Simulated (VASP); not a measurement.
# Ti2OsPt5: accuracy against cost in the smearing and plane-wave cutoff, part 2 of 5

Aim: find what the smearing and plane-wave cutoff change for Ti2OsPt5, and what they cost. The series runs use PBE, on a cell relaxed with PBE. The cell is invented: it takes the structure of COD entry 1539263, TiPt3 (space group 221 there), with some of its atoms replaced by other elements, volume scaled by an estimate. It may not be a known or stable phase.

VASP 6.6.1; PBE; plane waves and PAW (Pt, Os, Ti_sv); invented cell.

So far. Step 2 (Relaxation of the start cell): It ends with forces that vanish by symmetry and a pressure of 0.02 GPa. The relaxed cell has a = 5.509, c = 7.974 Å (conventional setting).

## 3. Second relaxation

A relaxation keeps the plane waves of the cell it began with, so it is repeated from the new cell, on a basis made for it.

Contents of INCAR:

```
SYSTEM = Ti2OsPt5
PREC = Accurate
ENCUT = 400
EDIFF = 1E-06
NELM = 100
ISMEAR = -1
SIGMA = 0.05
LREAL = .FALSE.
ALGO = Normal
GGA = PE
LORBIT = 11
LWAVE = .FALSE.
LCHARG = .FALSE.
KPAR = 4
IBRION = 2
NSW = 60
ISIF = 3
EDIFFG = -0.01
```

Contents of POSCAR:

```
Ti2OsPt5
1.0
   -2.7543656200      2.7543656200      3.9868760756
    2.7543656200     -2.7543656200      3.9868760756
    2.7543656200      2.7543656200     -3.9868760756
Pt Os Ti
5 1 2
Direct
    0.5000000000      0.5000000000      0.0000000000
    0.0000000000      0.5000000000      0.0000000000
    0.5000000000      0.0000000000      0.0000000000
    0.5000000000      0.5000000000      0.5000000000
    0.0000000000      0.0000000000      0.5000000000
    0.0000000000      0.0000000000      0.0000000000
    0.0000000000      0.5000000000      0.5000000000
    0.5000000000      0.0000000000      0.5000000000
```

Contents of KPOINTS:

```
Automatic mesh
0
Gamma
7 7 7
0 0 0
```

The projector-augmented-wave data sets are Pt, Os and Ti_sv (PBE family, release 64).

Run with:

```
$ mpirun -np 4 vasp_std
```

Output:

```text
[... set-up lines as in an earlier step ...]
 entering main loop
       N       E                     dE             d eps       ncg     rms          rms(c)
DAV:   1     0.766085363586E+03    0.76609E+03   -0.34465E+04  4080   0.152E+03
DAV:   2     0.261205793628E+02   -0.73996E+03   -0.70817E+03  4083   0.454E+02
DAV:   3    -0.628613425863E+02   -0.88982E+02   -0.85082E+02  6499   0.137E+02
DAV:   4    -0.695007664554E+02   -0.66394E+01   -0.65810E+01  5710   0.341E+01
DAV:   5    -0.698209061925E+02   -0.32014E+00   -0.31980E+00  5592   0.640E+00    0.300E+01
DAV:   6    -0.660868668931E+02    0.37340E+01   -0.38257E+01  5819   0.358E+01    0.204E+01
DAV:   7    -0.648559040468E+02    0.12310E+01   -0.42278E+01  5669   0.289E+01    0.118E+01
DAV:   8    -0.633409237716E+02    0.15150E+01   -0.42864E+00  5427   0.124E+01    0.406E+00
DAV:   9    -0.632957570500E+02    0.45167E-01   -0.13729E+00  6291   0.488E+00    0.226E+00
DAV:  10    -0.632830661320E+02    0.12691E-01   -0.11663E-01  5364   0.204E+00    0.145E+00
DAV:  11    -0.632689277816E+02    0.14138E-01   -0.19055E-01  5796   0.230E+00    0.534E-01
DAV:  12    -0.632661375449E+02    0.27902E-02   -0.33008E-02  5619   0.104E+00    0.277E-01
DAV:  13    -0.632654985312E+02    0.63901E-03   -0.26057E-03  5879   0.298E-01    0.113E-01
DAV:  14    -0.632654338820E+02    0.64649E-04   -0.61712E-04  5616   0.124E-01    0.180E-02
DAV:  15    -0.632654328057E+02    0.10763E-05   -0.29928E-05  5343   0.320E-02    0.672E-03
DAV:  16    -0.632654339378E+02   -0.11321E-05   -0.18617E-06  3269   0.883E-03    0.458E-03
DAV:  17    -0.632654336350E+02    0.30272E-06   -0.51857E-07  2784   0.388E-03
   1 F= -.63265434E+02 E0= -.63247436E+02  d E =-.632654E+02
 curvature:   0.00 expect dE= 0.000E+00 dE for cont linesearch  0.000E+00
 trial: gam= 0.00000 g(F)=  0.339E-57 g(S)=  0.856E-04 ort = 0.000E+00 (trialstep = 0.100E+01)
 search vector abs. value=  0.856E-04
 bond charge predicted
       N       E                     dE             d eps       ncg     rms          rms(c)
DAV:   1    -0.632663051462E+02   -0.87121E-03   -0.24567E-02  4437   0.108E+00    0.213E-01
DAV:   2    -0.632656538179E+02    0.65133E-03   -0.43882E-03  5502   0.404E-01    0.141E-01
DAV:   3    -0.632654631365E+02    0.19068E-03   -0.16348E-03  6274   0.223E-01    0.651E-02
DAV:   4    -0.632654089904E+02    0.54146E-04   -0.60967E-04  6412   0.130E-01    0.417E-02
DAV:   5    -0.632653964657E+02    0.12525E-04   -0.13560E-04  5546   0.642E-02    0.257E-02
DAV:   6    -0.632653975244E+02   -0.10587E-05   -0.16841E-05  5335   0.206E-02    0.136E-02
DAV:   7    -0.632653982174E+02   -0.69297E-06   -0.91897E-06  5512   0.144E-02
   2 F= -.63265398E+02 E0= -.63247390E+02  d E =0.354176E-04
 trial-energy change:    0.000035  1 .order    0.000010   -0.000086    0.000106
 step:   0.2855(harm=  0.4471)  dis= 0.00000  next Energy=   -63.265445 (dE=-0.116E-04)
 bond charge predicted
       N       E                     dE             d eps       ncg     rms          rms(c)
DAV:   1    -0.632659086247E+02   -0.51110E-03   -0.12728E-02  4404   0.772E-01    0.154E-01
DAV:   2    -0.632655699113E+02    0.33871E-03   -0.22800E-03  5495   0.290E-01    0.101E-01
DAV:   3    -0.632654749181E+02    0.94993E-04   -0.85650E-04  6293   0.159E-01    0.484E-02
DAV:   4    -0.632654482670E+02    0.26651E-04   -0.32776E-04  6496   0.952E-02    0.302E-02
DAV:   5    -0.632654412084E+02    0.70586E-05   -0.76562E-05  5548   0.480E-02    0.183E-02
DAV:   6    -0.632654439485E+02   -0.27401E-05   -0.87398E-06  5012   0.149E-02    0.930E-03
DAV:   7    -0.632654459422E+02   -0.19936E-05   -0.45751E-06  4457   0.101E-02    0.552E-03
DAV:   8    -0.632654474107E+02   -0.14686E-05   -0.17235E-06  2998   0.583E-03    0.243E-03
DAV:   9    -0.632654475362E+02   -0.12546E-06   -0.51784E-07  2146   0.368E-03
   3 F= -.63265448E+02 E0= -.63247447E+02  d E =-.139012E-04
 curvature:  -0.20 expect dE=-0.253E-05 dE for cont linesearch -0.823E-06
 trial: gam=-0.07226 g(F)=  0.988E-58 g(S)=  0.124E-04 ort = 0.186E-04 (trialstep = 0.857E+00)
 search vector abs. value=  0.101E-04
 reached required accuracy - stopping structural energy minimisation
```

The job ended after 2.7 min (4 MPI ranks of Intel Xeon Platinum 8488C (Sapphire Rapids), shared host; peak memory 1.2 GiB; 11 min of CPU time).

From OUTCAR (step 3):

```text
  LATTYP: Found a body centered tetragonal cell.
 ALAT       =     5.5087312400
 C/A-ratio  =     1.4474752541

The static configuration has the point symmetry D_4h.

 Found     40 irreducible k-points:

   ENCUT  =  400.0 eV  29.40 Ry    5.42 a.u.   9.09  9.09  9.09*2*pi/ulx,y,z

   NELECT =      82.0000    total number of electrons

 E-fermi :  10.7039

 k-point     1 :       0.0000    0.0000    0.0000
  band No.  band energies     occupation
    ...
     35      10.3959      1.99579
     36      10.5669      1.87867
     37      10.5669      1.87867
     38      10.5869      1.82447
     39      10.5869      1.82447
     40      11.0051      0.00483
     41      11.4367      0.00000
     42      11.6861      0.00000
     43      11.6861      0.00000
     44      12.3057      0.00000
    ...

 k-point     2 :       0.1429   -0.0000    0.0000
  band No.  band energies     occupation
    ...
     35       9.8945      2.00000
     36      10.2244      1.99986
     37      10.2573      1.99974
     38      10.5554      1.90238
     39      10.6635      1.38379
     40      10.7598      0.49289
     41      11.4915      0.00000
     42      11.5751      0.00000
     43      11.7017      0.00000
     44      11.7880      0.00000
    ...

  Total       -0.0170506     -0.0170506      0.0383482      0.0000000      0.0000000      0.0000000
  in kB       -0.2257269     -0.2257269      0.5076786      0.0000000      0.0000000      0.0000000
  external PRESSURE =       0.0187416 kB  Pullay stress =       0.0000000 kB

  energy-cutoff  :      400.00
  volume of cell :      121.02
      direct lattice vectors                 reciprocal lattice vectors
    -2.754522243  2.754522243  3.987628708     0.000000000  0.181519681  0.125387802
     2.754522243 -2.754522243  3.987628708     0.181519681  0.000000000  0.125387802
     2.754522243  2.754522243 -3.987628708     0.181519681  0.181519681  0.000000000

 POSITION                                       TOTAL-FORCE (eV/Angst)
 -----------------------------------------------------------------------------------
      0.00000      0.00000      3.98763         0.000000      0.000000     -0.000000
      1.37726     -1.37726      1.99381         0.000000      0.000000     -0.000000
     -1.37726      1.37726      1.99381        -0.000000     -0.000000      0.000000
      1.37726      1.37726      1.99381        -0.000000      0.000000      0.000000
      1.37726      1.37726     -1.99381        -0.000000      0.000000     -0.000000
     -0.00000      0.00000      0.00000        -0.000000      0.000000     -0.000000
      2.75452      0.00000      0.00000        -0.000000     -0.000000     -0.000000
      0.00000      2.75452      0.00000         0.000000     -0.000000     -0.000000
 -----------------------------------------------------------------------------------
    total drift:                                0.000000      0.000000     -0.000000

  FREE ENERGIE OF THE ION-ELECTRON SYSTEM (eV)
  ---------------------------------------------------
  free  energy   TOTEN  =       -63.2654475362 eV

  energy  without entropy=      -63.2294459098  energy(sigma->0) =      -63.24744672

 total charge
# of ion       s       p       d       tot
------------------------------------------
    1        0.690   0.645   8.052   9.387
    2        0.706   0.691   8.010   9.408
    3        0.706   0.691   8.010   9.408
    4        0.706   0.691   8.010   9.408
    5        0.706   0.691   8.010   9.408
    6        0.619   0.552   6.012   7.183
    7        2.209   6.159   1.806  10.174
    8        2.209   6.159   1.806  10.174
--------------------------------------------------
tot          8.552  16.280  49.718  74.549

[... 4 parts as in an earlier step ...]

[... 7 further parts left out ...]
```

Little changed from the start: no atom moved by 0.005 Å and no cell edge by 0.1 %.

Numbers from this step:

* free energy (TOTEN): -63.2654 eV
* energy at zero smearing: -63.2474 eV
* Fermi energy: 10.70 eV
* pressure: 0.001874 GPa
* SCF cycles over all ionic steps: 33

It ends with forces that vanish by symmetry and a pressure of 0.00 GPa. The volume moved by only 0.03 %, so the volume is settled.

## 4. Smearing: ISMEAR = -1, SIGMA = 0.01

Smearing steadies the sum over the Fermi surface at the price of an entropy term.

Contents of INCAR:

```
SYSTEM = Ti2OsPt5
PREC = Accurate
ENCUT = 400
EDIFF = 1E-06
NELM = 100
ISMEAR = -1
SIGMA = 0.01
LREAL = .FALSE.
ALGO = Normal
GGA = PE
LORBIT = 11
LWAVE = .FALSE.
LCHARG = .FALSE.
KPAR = 4
ISIF = 2
```

Changes to POSCAR since step 3:

```diff
@@ -2,5 +2,5 @@
 1.0
-   -2.7543656200      2.7543656200      3.9868760756
-    2.7543656200     -2.7543656200      3.9868760756
-    2.7543656200      2.7543656200     -3.9868760756
+   -2.7545222433      2.7545222433      3.9876287078
+    2.7545222433     -2.7545222433      3.9876287078
+    2.7545222433      2.7545222433     -3.9876287078
 Pt Os Ti
```

KPOINTS is that of step 3.

Run with:

```
$ mpirun -np 4 vasp_std
```

Output:

```text
[... set-up lines as in an earlier step ...]
 entering main loop
       N       E                     dE             d eps       ncg     rms          rms(c)
DAV:   1     0.768287061963E+03    0.76829E+03   -0.34429E+04  4024   0.152E+03
DAV:   2     0.267755386581E+02   -0.74151E+03   -0.70925E+03  4090   0.455E+02
DAV:   3    -0.627888390735E+02   -0.89564E+02   -0.85462E+02  6532   0.137E+02
DAV:   4    -0.694715404446E+02   -0.66827E+01   -0.66310E+01  5670   0.340E+01
DAV:   5    -0.698034691141E+02   -0.33193E+00   -0.33161E+00  5608   0.658E+00    0.300E+01
DAV:   6    -0.660475301369E+02    0.37559E+01   -0.37832E+01  5821   0.358E+01    0.203E+01
DAV:   7    -0.647952625843E+02    0.12523E+01   -0.40523E+01  5654   0.287E+01    0.116E+01
DAV:   8    -0.633168186331E+02    0.14784E+01   -0.43845E+00  5533   0.125E+01    0.407E+00
DAV:   9    -0.632819574458E+02    0.34861E-01   -0.13173E+00  6300   0.492E+00    0.226E+00
DAV:  10    -0.632603569049E+02    0.21601E-01   -0.12529E-01  5269   0.220E+00    0.133E+00
DAV:  11    -0.632489293444E+02    0.11428E-01   -0.10569E-01  5932   0.170E+00    0.382E-01
DAV:  12    -0.632498430529E+02   -0.91371E-03   -0.11269E-02  5951   0.575E-01    0.333E-01
DAV:  13    -0.632482944515E+02    0.15486E-02   -0.10185E-02  5745   0.563E-01    0.962E-02
DAV:  14    -0.632482627976E+02    0.31654E-04   -0.69739E-04  5741   0.139E-01    0.203E-02
DAV:  15    -0.632482655130E+02   -0.27154E-05   -0.58042E-05  5932   0.469E-02    0.142E-02
DAV:  16    -0.632482631676E+02    0.23453E-05   -0.10150E-05  5268   0.193E-02    0.330E-03
DAV:  17    -0.632482626997E+02    0.46789E-06   -0.40884E-07  2911   0.518E-03
   1 F= -.63248263E+02 E0= -.63247501E+02  d E =-.152360E-02
```

Elapsed: 82 s, on 4 MPI ranks; peak memory 1.2 GiB.

From OUTCAR (step 4):

```text
  LATTYP: Found a body centered tetragonal cell.
 ALAT       =     5.5090444866
 C/A-ratio  =     1.4476661851

The static configuration has the point symmetry D_4h.

 Found     40 irreducible k-points:

   NELECT =      82.0000    total number of electrons

 E-fermi :  10.7070

 k-point     1 :       0.0000    0.0000    0.0000
  band No.  band energies     occupation
    ...
     35      10.4000      2.00000
     36      10.5659      2.00000
     37      10.5659      2.00000
     38      10.5905      1.99998
     39      10.5905      1.99998
     40      11.0104      0.00000
     41      11.4371      0.00000
     42      11.6876      0.00000
     43      11.6876      0.00000
     44      12.3037      0.00000
    ...

 k-point     2 :       0.1429    0.0000    0.0000
  band No.  band energies     occupation
    ...
     35       9.8943      2.00000
     36      10.2235      2.00000
     37      10.2613      2.00000
     38      10.5589      2.00000
     39      10.6641      1.97287
     40      10.7614      0.00861
     41      11.4931      0.00000
     42      11.5757      0.00000
     43      11.7017      0.00000
     44      11.7861      0.00000
    ...

  Total       -0.0017977     -0.0017977      0.0061048      0.0000000     -0.0000000      0.0000000
  in kB       -0.0237987     -0.0237987      0.0808191      0.0000000     -0.0000000      0.0000000
  external PRESSURE =       0.0110739 kB  Pullay stress =       0.0000000 kB

 POSITION                                       TOTAL-FORCE (eV/Angst)
 -----------------------------------------------------------------------------------
      0.00000      0.00000      3.98763         0.000000      0.000000     -0.000000
      1.37726     -1.37726      1.99381        -0.000000     -0.000000     -0.000000
     -1.37726      1.37726      1.99381        -0.000000     -0.000000      0.000000
      1.37726      1.37726      1.99381         0.000000     -0.000000      0.000000
      1.37726      1.37726     -1.99381         0.000000      0.000000      0.000000
      0.00000      0.00000      0.00000         0.000000     -0.000000      0.000000
      2.75452      0.00000      0.00000         0.000000     -0.000000      0.000000
      0.00000      2.75452      0.00000        -0.000000      0.000000     -0.000000
 -----------------------------------------------------------------------------------
    total drift:                                0.000000      0.000000     -0.000000

  FREE ENERGIE OF THE ION-ELECTRON SYSTEM (eV)
  ---------------------------------------------------
  free  energy   TOTEN  =       -63.2482626997 eV

  energy  without entropy=      -63.2467390973  energy(sigma->0) =      -63.24750090

 total charge
# of ion       s       p       d       tot
------------------------------------------
    1        0.690   0.644   8.053   9.388
    2        0.706   0.691   8.011   9.408
    3        0.706   0.691   8.011   9.408
    4        0.706   0.691   8.011   9.408
    5        0.706   0.691   8.011   9.408
    6        0.619   0.551   6.012   7.182
    7        2.209   6.159   1.806  10.174
    8        2.209   6.159   1.806  10.174
--------------------------------------------------
tot          8.551  16.277  49.723  74.551

[... 6 parts as in an earlier step ...]

[... 6 further parts left out ...]
```

This step gave:

* SCF cycles: 17
* free energy (TOTEN): -63.2483 eV
* energy at zero smearing: -63.2475 eV
* Fermi energy: 10.71 eV
* pressure: 0.001107 GPa

The series starts at -7.9059 eV an atom and 0.00 GPa, after 17 cycles in 82 s. The entropy term T·S comes to 0.19 meV an atom in size.

## 5. Smearing: ISMEAR = -1, SIGMA = 0.05

Changes to INCAR since step 4:

```diff
@@ -6,3 +6,3 @@
 ISMEAR = -1
-SIGMA = 0.01
+SIGMA = 0.05
 LREAL = .FALSE.
```

POSCAR is that of step 4.

KPOINTS is that of step 4.

Run with:

```
$ mpirun -np 4 vasp_std
```

Output:

```text
[... set-up lines as in an earlier step ...]
 entering main loop
       N       E                     dE             d eps       ncg     rms          rms(c)
DAV:   1     0.768277334787E+03    0.76828E+03   -0.34429E+04  4024   0.152E+03
DAV:   2     0.267575574662E+02   -0.74152E+03   -0.70928E+03  4090   0.455E+02
DAV:   3    -0.628008758080E+02   -0.89558E+02   -0.85422E+02  6532   0.137E+02
DAV:   4    -0.694906798861E+02   -0.66898E+01   -0.66340E+01  5670   0.340E+01
[...]
DAV:  15    -0.632655582248E+02    0.15163E-05   -0.86150E-05  5859   0.550E-02    0.148E-02
DAV:  16    -0.632655557135E+02    0.25113E-05   -0.12104E-05  5414   0.205E-02    0.348E-03
DAV:  17    -0.632655552428E+02    0.47071E-06   -0.58831E-07  2949   0.618E-03
   1 F= -.63265555E+02 E0= -.63247554E+02  d E =-.360020E-01
```

Wall time 80 s (4 MPI ranks); peak memory 1.2 GiB; 5.2 min of CPU time.

Parts of OUTCAR (step 5):

```text
  Total       -0.0171068     -0.0171068      0.0391183      0.0000000      0.0000000      0.0000000
  in kB       -0.2264712     -0.2264712      0.5178735      0.0000000      0.0000000      0.0000000
  external PRESSURE =       0.0216437 kB  Pullay stress =       0.0000000 kB

 POSITION                                       TOTAL-FORCE (eV/Angst)
 -----------------------------------------------------------------------------------
      0.00000      0.00000      3.98763         0.000000     -0.000000     -0.000000
      1.37726     -1.37726      1.99381        -0.000000     -0.000000     -0.000000
     -1.37726      1.37726      1.99381        -0.000000      0.000000      0.000000
      1.37726      1.37726      1.99381         0.000000      0.000000      0.000000
      1.37726      1.37726     -1.99381        -0.000000      0.000000      0.000000
      0.00000      0.00000      0.00000         0.000000     -0.000000      0.000000
      2.75452      0.00000      0.00000         0.000000      0.000000     -0.000000
      0.00000      2.75452      0.00000         0.000000     -0.000000      0.000000
 -----------------------------------------------------------------------------------
    total drift:                                0.000000      0.000000     -0.000000

  FREE ENERGIE OF THE ION-ELECTRON SYSTEM (eV)
  ---------------------------------------------------
  free  energy   TOTEN  =       -63.2655552428 eV

  energy  without entropy=      -63.2295532576  energy(sigma->0) =      -63.24755425

[... 2 parts as in an earlier step ...]

[... 1 further part left out ...]
[key lines of the parts left out:]
E-fermi :  10.7040
```

Against the run before the energy at zero width moves by -0.01 meV an atom while the pressure stays within 0.01 GPa, after 17 cycles in 80 s. The entropy term T·S comes to 4.50 meV an atom in size.

(Continued in part 3 of 5.)

[Lines on the potential files, build, host, timing and source positions are cut from VASP's logs without a mark.]

[Logs are printed without paths, hosts, clocks, repeated set-up lines and the standing remarks that a program may print on its own settings, such as how far it seeks lower states.]

[Hosts, paths, dates, database ids (printed as entryN), source tags and the programs' standing remarks are cut or masked in the printed files.]

[A measured line is paired with the nearest computed mode of its activity, which favours agreement.]

[In band tables of VASP the shares of atoms and orbitals are scaled to a sum of 1 inside the atoms' spheres.]
